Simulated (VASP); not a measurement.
A run of VASP 6.6.1:

The input POSCAR:

```
BaLiF3
1.0
    3.9885816400      0.0000000000      0.0000000000
    0.0000000000      3.9885816400      0.0000000000
    0.0000000000      0.0000000000      3.9885816400
Ba F Li
1 3 1
Direct
    0.0000000000      0.0000000000      0.0000000000
    0.5000000000      0.0000000000      0.5000000000
    0.5000000000      0.5000000000      0.0000000000
    0.0000000000      0.5000000000      0.5000000000
    0.5000000000      0.5000000000      0.5000000000
```

The input INCAR.step1:

```
SYSTEM = BaLiF3
PREC = Accurate
ENCUT = 520
EDIFF = 1E-5
ISMEAR = 0
SIGMA = 0.02
LREAL = .False.
LASPH = .True.
NELM = 80
ALGO = Normal
ISIF = 2
LWAVE = .True.
LCHARG = .False.
NBANDS = 25
GGA = PE
KPAR = 4
```

The input INCAR.step2:

```
SYSTEM = BaLiF3
PREC = Accurate
ENCUT = 520
EDIFF = 1E-6
ISMEAR = 0
SIGMA = 0.02
LREAL = .False.
LASPH = .True.
NELM = 80
ALGO = Normal
ISIF = 2
LWAVE = .False.
LCHARG = .False.
GGA = PE
LHFCALC = .True.
HFSCREEN = 0.3
PRECFOCK = Fast
NBANDS = 25
ISTART = 1
KPAR = 4
```

File KPOINTS:

```
regular mesh
0
Gamma
  4 4 4
  0 0 0
```

The input KPOINTS_OPT:

```
path GXMGRX,MR
10
line-mode
reciprocal
 0.0000000000  0.0000000000  0.0000000000  G
 0.0000000000  0.5000000000  0.0000000000  X

 0.0000000000  0.5000000000  0.0000000000  X
 0.5000000000  0.5000000000  0.0000000000  M

 0.5000000000  0.5000000000  0.0000000000  M
 0.0000000000  0.0000000000  0.0000000000  G

 0.0000000000  0.0000000000  0.0000000000  G
 0.5000000000  0.5000000000  0.5000000000  R

 0.5000000000  0.5000000000  0.5000000000  R
 0.0000000000  0.5000000000  0.0000000000  X

 0.5000000000  0.5000000000  0.0000000000  M
 0.5000000000  0.5000000000  0.5000000000  R
```

Potentials or basis: VASP PAW PBE potentials, release 64 (Ba_sv, F, Li_sv).

The run is started by

```console
$ cat potpaw_PBE.64/Ba_sv/POTCAR potpaw_PBE.64/F/POTCAR potpaw_PBE.64/Li_sv/POTCAR > POTCAR
$ cp INCAR.step1 INCAR
$ mpirun -np 4 vasp_std > vasp.out
$ cp INCAR.step2 INCAR
$ mpirun -np 4 vasp_std > vasp.out
```

Hardware: 4 MPI ranks on Intel(R) Xeon(R) 6975P-C (Granite Rapids), on a shared host.

How long does it take, and how much memory?

Run time: 5.4 min on 4 MPI ranks on Intel(R) Xeon(R) 6975P-C (Granite Rapids) (shared host), peak memory 0.33 GiB a rank. Counts: scf iterations 58, k points 10.
